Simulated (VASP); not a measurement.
# BePd (P4/mmm) in VASP: a series of runs, part 2 of 2

VASP 6.6.1.

## (3) Single point, PBEsol (strain -0.030 along x and y, +0.000 along z)

Input file INCAR:

```
SYSTEM = BePd
  PREC = Accurate
  ENCUT = 520
  EDIFF = 1E-6
  ISMEAR = 0
  SIGMA = 0.15
  LREAL = .FALSE.
  LASPH = .TRUE.
  NELM = 80
  ALGO = Fast
  ISIF = 2
  LWAVE = .FALSE.
  LCHARG = .TRUE.
  GGA = PS
  LELF = .TRUE.
  LVHAR = .TRUE.
  NBANDS = 13
```

Input file KPOINTS:

```
regular mesh
0
G
  16 16 16
  0 0 0
```

Input file POSCAR:

```
BePd
1.0
    2.7286100000      0.0000000000      0.0000000000
    0.0000000000      2.7286100000      0.0000000000
    0.0000000000      0.0000000000      2.8130000000
Be Pd
1 1
Direct
    0.0000000000      0.0000000000      0.0000000000
    0.5000000000      0.5000000000      0.5000000000
```

Potentials or basis: VASP PAW PBE potentials, release 64 (Be, Pd).

The run is started by

```console
$ cat potpaw_PBE.64/Be/POTCAR potpaw_PBE.64/Pd/POTCAR > POTCAR
$ mpirun -np 1 vasp_std > vasp.out
```

OUTCAR:

```text
SYSTEM = BePd
   PREC = Accurate
   ENCUT = 520
   EDIFF = 1E-6
   ISMEAR = 0
   LREAL = .FALSE.
   LASPH = .TRUE.
   NELM = 80
   ISIF = 2
   GGA = PS

 ion  position               nearest neighbor table
   1  0.000  0.000  0.000-   2 2.39   2 2.39   2 2.39   2 2.39   2 2.39   2 2.39   2 2.39   2 2.39

   2  0.500  0.500  0.500-   1 2.39   1 2.39   1 2.39   1 2.39   1 2.39   1 2.39   1 2.39   1 2.39

  LATTYP: Found a simple tetragonal cell.
 ALAT       =     2.7286100000
 C/A-ratio  =     1.0309278351

  Lattice vectors:

 A1 = (   2.7286100000,   0.0000000000,   0.0000000000)
 A2 = (   0.0000000000,   2.7286100000,   0.0000000000)
 A3 = (   0.0000000000,   0.0000000000,   2.8130000000)

Analysis of symmetry for initial positions (statically):
=====================================================================
 Subroutine PRICEL returns:
 Original cell was already a primitive cell.

 Routine SETGRP: Setting up the symmetry group for a
 simple tetragonal supercell.

 Subroutine GETGRP returns: Found 16 space group operations
 (whereof 16 operations were pure point group operations)
 out of a pool of 16 trial point group operations.

The static configuration has the point symmetry D_4h.

Analysis of symmetry for dynamics (positions and initial velocities):
=====================================================================
 Subroutine PRICEL returns:
 Original cell was already a primitive cell.

 Routine SETGRP: Setting up the symmetry group for a
 simple tetragonal supercell.

 Subroutine GETGRP returns: Found 16 space group operations
 (whereof 16 operations were pure point group operations)
 out of a pool of 16 trial point group operations.

The dynamic configuration has the point symmetry D_4h.

 Subroutine INISYM returns: Found 16 space group operations
 (whereof 16 operations are pure point group operations),
 and found     1 'primitive' translations

----------------------------------------------------------------------------------------

                                     Primitive cell

  volume of cell :      20.9437

  direct lattice vectors                    reciprocal lattice vectors
     2.728610000  0.000000000  0.000000000     0.366486966  0.000000000  0.000000000
     0.000000000  2.728610000  0.000000000     0.000000000  0.366486966  0.000000000
     0.000000000  0.000000000  2.813000000     0.000000000  0.000000000  0.355492357

  length of vectors
     2.728610000  2.728610000  2.813000000     0.366486966  0.366486966  0.355492357

  position of ions in fractional coordinates (direct lattice)
     0.000000000  0.000000000  0.000000000
     0.500000000  0.500000000  0.500000000

  ion indices of the primitive-cell ions
   primitive index   ion index
                 1           1
                 2           2

----------------------------------------------------------------------------------------

 KPOINTS: regular mesh

Automatic generation of k-mesh.
 Grid dimensions read from file:
 generate k-points for:   16   16   16

 Generating k-lattice:

  Cartesian coordinates                     Fractional coordinates (reciprocal lattice)
[... 41 lines left out ...]
 [... further k-points ...]
   k-points           NKPTS =    405   k-points in BZ     NKDIM =    405   number of bands    NBANDS=     13
   number of dos      NEDOS =    301   number of ions     NIONS =      2
   total plane-waves  NPLWV =   9600
   dimension x,y,z NGX =    20 NGY =   20 NGZ =   24
   dimension x,y,z NGXF=    40 NGYF=   40 NGZF=   48
   ions per type =               1   1
   NGX,Y,Z   is equivalent  to a cutoff of  12.19, 12.19, 14.18 a.u.
   NGXF,Y,Z  is equivalent  to a cutoff of  24.37, 24.37, 28.37 a.u.
 SYSTEM =  BePd
   PREC   = accura    normal or accurate (medium, high low for compatibility)
   ISTART =      0    job   : 0-new  1-cont  2-samecut
   ICHARG =      2    charge: 1-file 2-atom 10-const
   ISPIN  =      1    spin polarized calculation?
   LNONCOLLINEAR =      F non collinear calculations
   LSORBIT =      F    spin-orbit coupling
   LASPH  =      T    aspherical Exc in radial PAW
   ENCUT  =  520.0 eV  38.22 Ry    6.18 a.u.   5.07  5.07  5.23*2*pi/ulx,y,z
   NELM   =     80;   NELMIN=  2; NELMDL= -5     # of ELM steps
   EDIFF  = 0.1E-05   stopping-criterion for ELM
   LREAL  =      F    real-space projection
   EDIFFG = 0.1E-04   stopping-criterion for IOM
   NSW    =      0    number of steps for IOM
   IBRION =     -1    ionic relax: 0-MD 1-quasi-New 2-CG
   NFREE  =      0    steps in history (QN), initial steepest desc. (CG)
   ISIF   =      2    stress and relaxation
   ISYM   =      2    0-nonsym 1-usesym 2-fastsym
   POTIM  = 0.5000    time-step for ionic-motion
   TEBEG  =    0.0;   TEEND  =   0.0 temperature during run
   PSTRESS=    0.0 pullay stress
   NELECT =      12.0000    total number of electrons
   NUPDOWN=      -1.0000    fix difference up-down
   EMIN   =  10.00;   EMAX   =-10.00  energy-range for DOS
   EFERMI =   0.00;   METHOD = LEGACY
   ISMEAR =     0;   SIGMA  =   0.15  broadening in eV -4-tet -1-fermi 0-gaus
   EFERMI_NEDOS =   21; number of points for ismear=-14 and -15
   IALGO  =     68    algorithm
   IMIX   =      4    mixing-type and parameters
     AMIX     =   0.40;   BMIX     =  1.00
     AMIX_MAG =   1.60;   BMIX_MAG =  1.00
  volume/ion in A,a.u.               =      10.47        70.67
  Fermi-wavevector in a.u.,A,eV,Ry     =   1.359725  2.569507 25.155153  1.848852
  Thomas-Fermi vector in A             =   2.486448
   LORBIT       =      0    0 simple, 1 ext, 2 COOP (PROOUT), +10 PAW based schemes
   GGA     = PS    functional components
   LHFCALC =     F    Hartree Fock is set to
   AEXX    =    0.0000 exact exchange contribution
   IVDW    =     0    specifies the selected vdW correction
   LEPSILON=     F    determine dielectric tensor
   LRPA    =     F    only Hartree local field effects (RPA)
 non-spin polarized calculation
 RMM-DIIS sequential band-by-band and
 Gauss-broadening in eV      SIGMA  =   0.15
  energy-cutoff  :      520.00
  volume of cell :       20.94
 maximum number of plane-waves:       584
   NGX = 11   NGY = 11   NGZ = 11

 number of electron      12.0000006 magnetization

 Free energy of the ion-electron system (eV)
  ---------------------------------------------------
  ext. energy  EPLUGINS =         0.00000000
  ---------------------------------------------------
  free energy    TOTEN  =       -11.18502493 eV

  energy without entropy =      -11.17770791  energy(sigma->0) =      -11.18136642

 E-fermi :  10.7151     XC(G=0): -12.8241

 val. band max:       10.7068187780   @ k =   0.5000   0.3750   0.1875
 cond. band min:      10.7290911358   @ k =   0.3125   0.0625   0.4375
 fundamental gap:      0.0222723578
 Fermi energy:        10.7150972783

 k-point     1 :       0.0000    0.0000    0.0000
  band No.  band energies     occupation
      1       0.5513      2.00000
      2       4.5920      2.00000
      3       4.6921      2.00000
      4       8.2199      2.00000
      5       8.2199      2.00000
      6       8.3646      2.00000
      7      15.5685      0.00000
      8      16.4930      0.00000
      9      16.4930      0.00000
     10      25.2409      0.00000
     11      25.6127      0.00000
     12      28.6957      0.00000
     13      34.1536      0.00000
[... 354 lines left out ...]
  band No.  band energies     occupation
      1       3.6163      2.00000
      2       5.1336      2.00000
      3       5.4577      2.00000
      4       6.4128      2.00000
      5       7.3542      2.00000
      6       8.1580      2.00000
      7      10.8968      0.08667
      8      19.8330      0.00000
      9      20.8588      0.00000
     10      23.2918      0.00000
     11      23.9889      0.00000
     12      25.9402      0.00000
     13      27.6108      0.00000

 [... further k-points ...]

------------------------ aborting loop because EDIFF is reached ----------------------------------------

  FORCE on cell =-STRESS in cart. coord.  units (eV):
  Direction    XX          YY          ZZ          XY          YZ          ZX
  --------------------------------------------------------------------------------------
  -------------------------------------------------------------------------------------
  Total        1.3155913      1.3155913      1.2044257      0.0000000     -0.0000000      0.0000000
  in kB      100.6419206    100.6419206     92.1378179      0.0000000     -0.0000000      0.0000000
  external PRESSURE =      97.8072197 kB  Pullay stress =       0.0000000 kB

 VOLUME and BASIS-vectors are now :
 -----------------------------------------------------------------------------
  energy-cutoff  :      520.00
  volume of cell :       20.94
      direct lattice vectors                 reciprocal lattice vectors
     2.728610000  0.000000000  0.000000000     0.366486966  0.000000000  0.000000000
     0.000000000  2.728610000  0.000000000     0.000000000  0.366486966  0.000000000
     0.000000000  0.000000000  2.813000000     0.000000000  0.000000000  0.355492357

 POSITION                                       TOTAL-FORCE (eV/Angst)
 -----------------------------------------------------------------------------------
      0.00000      0.00000      0.00000         0.000000      0.000000      0.000000
      1.36431      1.36431      1.40650         0.000000      0.000000      0.000000
 -----------------------------------------------------------------------------------
    total drift:                               -0.000000      0.000000      0.000000

  FREE ENERGIE OF THE ION-ELECTRON SYSTEM (eV)
  ---------------------------------------------------
  free  energy   TOTEN  =       -11.1850249296 eV

  energy  without entropy=      -11.1777079106  energy(sigma->0) =      -11.18136642
```

It took 56 s on 1 thread of Intel Xeon 8259CL, shared host; peak memory 0.23 GiB.

What came out:

- Free energy: -11.1850 eV
- Pressure: 9.8 GPa
- Band gap on the k mesh: zero (bands 6 and 7 overlap by 6.40 eV)

Caveat: the cell differs from its parent crystal (strain -0.030 along x and y, +0.000 along z); the cell stands under pressure; the PAW data sets were made with another functional, which shifts forces and pressure a little.

The gap in the log of VASP goes by the Fermi energy; the results here count the filled bands.